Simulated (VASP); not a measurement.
# EuS (Fm-3m) in VASP: single point with LDA+U

Aim: the single point of EuS with LDA+U.

Program: VASP 6.6.1. These are calculated values, not measurements. Logs are shortened: lines on timing, memory, paths and dates and some standing lists are left out, and cuts for length are marked.

## 1. The cell of the first run

Symmetry: Fm-3m, No. 225, cubic system. The conventional cell has a = 6.195 Å, b = 6.195 Å, c = 6.195 Å, α = 90.00°, β = 90.00°, γ = 90.00°. Within 4.1 Å of Eu (site symmetry m-3m) lie 6 S at 3.10 Å. Within 4.1 Å of S (site symmetry m-3m) lie 6 Eu at 3.10 Å.

## 2. Single point, LDA+U, collinear spin

The input, INCAR:

```
ALGO = Normal
EDIFF = 1E-6
ENCUT = 600
GGA = CA
GGA_COMPAT = False
ISIF = 2
ISMEAR = -1
ISPIN = 2
LASPH = True
LCHARG = True
LDAU = True
LDAUJ = 0 0
LDAUL = 3 -1
LDAUPRINT = 1
LDAUTYPE = 2
LDAUU = 6 0
LELF = True
LMAXMIX = 6
LORBIT = 11
LREAL = False
LVHAR = True
LWAVE = False
MAGMOM = 7.59 -0.06
NBANDS = 22
NELM = 200
PREC = Accurate
SIGMA = 0.05
```

The input, KPOINTS:

```
k-points
0
Gamma
  8 8 8
```

The input, POSCAR:

```
EuS
1.0
    0.0000000000      3.0976400000      3.0976400000
    3.0976400000      0.0000000000      3.0976400000
    3.0976400000      3.0976400000      0.0000000000
Eu S
1 1
Direct
    0.0000000000      0.0000000000      0.0000000000
    0.5000000000      0.5000000000      0.5000000000
```

Potentials or basis: VASP PAW PBE potentials, release 64 (Eu, S).

The run is started by

```console
cat potpaw_PBE.64/Eu/POTCAR potpaw_PBE.64/S/POTCAR > POTCAR
mpirun -np 1 vasp_std > vasp.out
```

OUTCAR:

```text
EDIFF = 1E-6
   ENCUT = 600
   GGA = CA
   ISIF = 2
   ISMEAR = -1
   ISPIN = 2
   LASPH = True
   LORBIT = 11
   LREAL = False
   NELM = 200
   PREC = Accurate

 ion  position               nearest neighbor table
   1  0.000  0.000  0.000-   2 3.10   2 3.10   2 3.10   2 3.10   2 3.10   2 3.10
   2  0.500  0.500  0.500-   1 3.10   1 3.10   1 3.10   1 3.10   1 3.10   1 3.10

  LATTYP: Found a face centered cubic cell.
 ALAT       =     6.1952800000

  Lattice vectors:

 A1 = (   0.0000000000,   3.0976400000,   3.0976400000)
 A2 = (   3.0976400000,   0.0000000000,   3.0976400000)
 A3 = (   3.0976400000,   3.0976400000,   0.0000000000)

Analysis of symmetry for initial positions (statically):
=====================================================================
 Subroutine PRICEL returns:
 Original cell was already a primitive cell.

 Routine SETGRP: Setting up the symmetry group for a
 face centered cubic supercell.

 Subroutine GETGRP returns: Found 48 space group operations
 (whereof 48 operations were pure point group operations)
 out of a pool of 48 trial point group operations.

The static configuration has the point symmetry O_h .

Analysis of symmetry for dynamics (positions and initial velocities):
=====================================================================
 Subroutine PRICEL returns:
 Original cell was already a primitive cell.

 Routine SETGRP: Setting up the symmetry group for a
 face centered cubic supercell.

 Subroutine GETGRP returns: Found 48 space group operations
 (whereof 48 operations were pure point group operations)
 out of a pool of 48 trial point group operations.

The dynamic configuration has the point symmetry O_h .

Analysis of structural, dynamic, and magnetic symmetry:
=====================================================================
 Subroutine PRICEL returns:
 Original cell was already a primitive cell.

 Routine SETGRP: Setting up the symmetry group for a
 face centered cubic supercell.

 Subroutine GETGRP returns: Found 48 space group operations
 (whereof 48 operations were pure point group operations)
 out of a pool of 48 trial point group operations.

The overall configuration has the point symmetry O_h .

 Subroutine INISYM returns: Found 48 space group operations
 (whereof 48 operations are pure point group operations),
 and found     1 'primitive' translations

----------------------------------------------------------------------------------------

                                     Primitive cell

  volume of cell :      59.4460

  direct lattice vectors                    reciprocal lattice vectors
     0.000000000  3.097640000  3.097640000    -0.161413205  0.161413205  0.161413205
     3.097640000  0.000000000  3.097640000     0.161413205 -0.161413205  0.161413205
[... 114 lines left out ...]
   GGA     = CA    functional components
   LHFCALC =     F    Hartree Fock is set to
   AEXX    =    0.0000 exact exchange contribution
   IVDW    =     0    specifies the selected vdW correction
   LEPSILON=     F    determine dielectric tensor
   LRPA    =     F    only Hartree local field effects (RPA)
 spin polarized calculation
  energy-cutoff  :      600.00
  volume of cell :       59.45
 maximum number of plane-waves:      2012
   NGX = 17   NGY = 17   NGZ = 17

atom =   1  type =  1  l = 3

 onsite density matrix

spin component  1

  0.9769  0.0000 -0.0005  0.0000 -0.0000 -0.0000 -0.0000
  0.0000  0.9771 -0.0000 -0.0000 -0.0000 -0.0000  0.0000
 -0.0005 -0.0000  0.9772  0.0000 -0.0000  0.0000 -0.0000
  0.0000 -0.0000  0.0000  0.9765 -0.0000 -0.0000 -0.0000
 -0.0000 -0.0000 -0.0000 -0.0000  0.9772 -0.0000  0.0005
 -0.0000 -0.0000  0.0000 -0.0000 -0.0000  0.9776 -0.0000
 -0.0000  0.0000 -0.0000 -0.0000  0.0005 -0.0000  0.9769

spin component  2

  0.0013 -0.0000  0.0006  0.0000  0.0000  0.0000  0.0000
 -0.0000 -0.0000  0.0000 -0.0000  0.0000  0.0000 -0.0000
  0.0006  0.0000  0.0010 -0.0000  0.0000  0.0000  0.0000
  0.0000 -0.0000 -0.0000  0.0018  0.0000 -0.0000  0.0000
  0.0000  0.0000  0.0000  0.0000  0.0010  0.0000 -0.0006
  0.0000  0.0000  0.0000 -0.0000  0.0000  0.0005  0.0000
  0.0000 -0.0000  0.0000  0.0000 -0.0006  0.0000  0.0013

 occupancies and eigenvectors

  o = -0.0000  v =  0.0000  0.0000  0.0000  0.0000  0.0000  0.0000  0.0000  0.0000  1.0000 -0.0000 -0.0000 -0.0000 -0.0000  0.0000      0.0000  0.0000  0.0000  0.0000  0.0000  0.0000  0.0000  0.0000  0.0000  0.0000  0.0000  0.0000  0.0000  0.0000
  o =  0.0005  v =  0.0000  0.0000  0.0000  0.0000  0.0000  0.0000  0.0000 -0.0000 -0.0000  0.0000 -0.0000  0.0002 -1.0000  0.0002      0.0000  0.0000  0.0000  0.0000  0.0000  0.0000  0.0000  0.0000  0.0000  0.0000  0.0000  0.0000  0.0000  0.0000
  o =  0.0005  v =  0.0000  0.0000  0.0000  0.0000  0.0000  0.0000  0.0000  0.6124 -0.0000 -0.7906 -0.0000 -0.0001 -0.0000 -0.0001      0.0000  0.0000  0.0000  0.0000  0.0000  0.0000  0.0000  0.0000  0.0000  0.0000  0.0000  0.0000  0.0000  0.0000
  o =  0.0005  v =  0.0000  0.0000  0.0000  0.0000  0.0000  0.0000  0.0000  0.0001 -0.0000 -0.0001 -0.0000  0.7906  0.0003  0.6124      0.0000  0.0000  0.0000  0.0000  0.0000  0.0000  0.0000  0.0000  0.0000  0.0000  0.0000  0.0000  0.0000  0.0000
  o =  0.0018  v =  0.0000  0.0000  0.0000  0.0000  0.0000  0.0000  0.0000  0.7906  0.0000  0.6124 -0.0005 -0.0001  0.0000  0.0002      0.0000  0.0000  0.0000  0.0000  0.0000  0.0000  0.0000  0.0000  0.0000  0.0000  0.0000  0.0000  0.0000  0.0000
  o =  0.0018  v =  0.0000  0.0000  0.0000  0.0000  0.0000  0.0000  0.0000  0.0002  0.0000  0.0001  0.0016  0.6124  0.0000 -0.7906      0.0000  0.0000  0.0000  0.0000  0.0000  0.0000  0.0000  0.0000  0.0000  0.0000  0.0000  0.0000  0.0000  0.0000
  o =  0.0018  v =  0.0000  0.0000  0.0000  0.0000  0.0000  0.0000  0.0000 -0.0004 -0.0000 -0.0003 -1.0000  0.0010  0.0000 -0.0013      0.0000  0.0000  0.0000  0.0000  0.0000  0.0000  0.0000  0.0000  0.0000  0.0000  0.0000  0.0000  0.0000  0.0000
  o =  0.9765  v =  0.0000 -0.0000  0.0000  0.9966  0.0507 -0.0000 -0.0654  0.0000  0.0000  0.0000  0.0000  0.0000  0.0000  0.0000      0.0000  0.0000  0.0000  0.0000  0.0000  0.0000  0.0000  0.0000  0.0000  0.0000  0.0000  0.0000  0.0000  0.0000
  o =  0.9765  v =  0.0000 -0.0000  0.0000  0.0828 -0.6103 -0.0000  0.7879  0.0000  0.0000  0.0000  0.0000  0.0000  0.0000  0.0000      0.0000  0.0000  0.0000  0.0000  0.0000  0.0000  0.0000  0.0000  0.0000  0.0000  0.0000  0.0000  0.0000  0.0000
  o =  0.9765  v = -0.7906  0.0000 -0.6124  0.0000 -0.0000 -0.0000 -0.0000  0.0000  0.0000  0.0000  0.0000  0.0000  0.0000  0.0000      0.0000  0.0000  0.0000  0.0000  0.0000  0.0000  0.0000  0.0000  0.0000  0.0000  0.0000  0.0000  0.0000  0.0000
  o =  0.9771  v =  0.0000  1.0000  0.0000  0.0000  0.0000  0.0000  0.0000  0.0000  0.0000  0.0000  0.0000  0.0000  0.0000  0.0000      0.0000  0.0000  0.0000  0.0000  0.0000  0.0000  0.0000  0.0000  0.0000  0.0000  0.0000  0.0000  0.0000  0.0000
  o =  0.9776  v =  0.0000 -0.0000 -0.0000  0.0000  0.7901  0.0356  0.6120  0.0000  0.0000  0.0000  0.0000  0.0000  0.0000  0.0000      0.0000  0.0000  0.0000  0.0000  0.0000  0.0000  0.0000  0.0000  0.0000  0.0000  0.0000  0.0000  0.0000  0.0000
  o =  0.9776  v = -0.6124 -0.0000  0.7906 -0.0000  0.0000  0.0000  0.0000  0.0000  0.0000  0.0000  0.0000  0.0000  0.0000  0.0000      0.0000  0.0000  0.0000  0.0000  0.0000  0.0000  0.0000  0.0000  0.0000  0.0000  0.0000  0.0000  0.0000  0.0000
  o =  0.9776  v =  0.0000 -0.0000 -0.0000  0.0000 -0.0282  0.9994 -0.0218  0.0000  0.0000  0.0000  0.0000  0.0000  0.0000  0.0000      0.0000  0.0000  0.0000  0.0000  0.0000  0.0000  0.0000  0.0000  0.0000  0.0000  0.0000  0.0000  0.0000  0.0000

 number of electron      23.0000001 magnetization       6.9999794

 Free energy of the ion-electron system (eV)
  ---------------------------------------------------
  ext. energy  EPLUGINS =         0.00000000
  ---------------------------------------------------
  free energy    TOTEN  =       -19.49879496 eV

  energy without entropy =      -19.49879322  energy(sigma->0) =      -19.49879409

 E-fermi :   2.4440     XC(G=0):  -9.4146

 val. band max:        1.9994569333   @ k =   0.0000   0.0000   0.0000
 cond. band min:       2.8548667086   @ k =   0.5000   0.5000   0.0000
 fundamental gap:      0.8554097753
 Fermi energy:         2.4440135291

 spin component 1

 k-point     1 :       0.0000    0.0000    0.0000
  band No.  band energies     occupation
      1     -37.3288      1.00000
      2     -16.3575      1.00000
      3     -16.3575      1.00000
      4     -16.3575      1.00000
      5      -9.7246      1.00000
      6       0.4084      1.00000
[... 1193 lines left out ...]
     21      11.6516      0.00000
     22      11.7677      0.00000

 [... further k-points ...]

------------------------ aborting loop because EDIFF is reached ----------------------------------------

  FORCE on cell =-STRESS in cart. coord.  units (eV):
  Direction    XX          YY          ZZ          XY          YZ          ZX
  --------------------------------------------------------------------------------------
  -------------------------------------------------------------------------------------
  Total       -2.8279679     -2.8279679     -2.8279679      0.0000000      0.0000000     -0.0000000
  in kB      -76.2188231    -76.2188231    -76.2188231      0.0000000      0.0000000     -0.0000000
  external PRESSURE =     -76.2188231 kB  Pullay stress =       0.0000000 kB

 VOLUME and BASIS-vectors are now :
 -----------------------------------------------------------------------------
  energy-cutoff  :      600.00
  volume of cell :       59.45
      direct lattice vectors                 reciprocal lattice vectors
     0.000000000  3.097640000  3.097640000    -0.161413205  0.161413205  0.161413205
     3.097640000  0.000000000  3.097640000     0.161413205 -0.161413205  0.161413205
     3.097640000  3.097640000  0.000000000     0.161413205  0.161413205 -0.161413205

 POSITION                                       TOTAL-FORCE (eV/Angst)
 -----------------------------------------------------------------------------------
      0.00000      0.00000      0.00000         0.000000     -0.000000      0.000000
      3.09764      3.09764      3.09764        -0.000000      0.000000     -0.000000
 -----------------------------------------------------------------------------------
    total drift:                                0.000000      0.000000      0.000000

  FREE ENERGIE OF THE ION-ELECTRON SYSTEM (eV)
  ---------------------------------------------------
  free  energy   TOTEN  =       -19.4987949572 eV

  energy  without entropy=      -19.4987932236  energy(sigma->0) =      -19.49879409

 total charge

# of ion       s       p       d       f       tot
--------------------------------------------------
    1        2.018   5.715   0.203   6.839  14.775
    2        1.308   2.370   0.000   0.000   3.678
--------------------------------------------------
tot          3.326   8.085   0.203   6.839  18.453

 magnetization (x)

# of ion       s       p       d       f       tot
--------------------------------------------------
    1       -0.010  -0.092   0.033   6.825   6.756
    2       -0.004  -0.045   0.000   0.000  -0.049
--------------------------------------------------
tot         -0.015  -0.137   0.033   6.825   6.706
```

Wall time 50 s (1 thread of Intel Xeon 6975P-C (Granite Rapids), shared host); peak memory 0.24 GiB.

What came out:

```
Free energy                                           : -19.4988 eV
Pressure                                              : -7.6 GPa
Band gap on the k mesh                                : 0.86 eV (least direct gap 1.11 eV)
Net moment                                            : 7.00 μB per cell
Site moments                                          : Eu +6.76; S -0.05 μB
Valence electrons inside the program's atomic spheres : Eu 14.78; S 3.68
```

Eigenvalues of the final occupation matrices:
```tsv
site	spin	trace	eigenvalues
site 1 f	1	6.84	0.98 0.98 0.98 0.98 0.98 0.98 0.98
site 1 f	2	0.01	0.00 0.00 0.00 0.00 0.00 0.00 0.00
```

Caveat: the cell stands under tension; the PAW data sets were made with another functional, which shifts forces and pressure a little; spin-orbit coupling is left out, which moves the levels of the heavy elements; a cell with one magnetic atom can't hold antiferromagnetic order, which such compounds often take. A k mesh can miss the band edges.
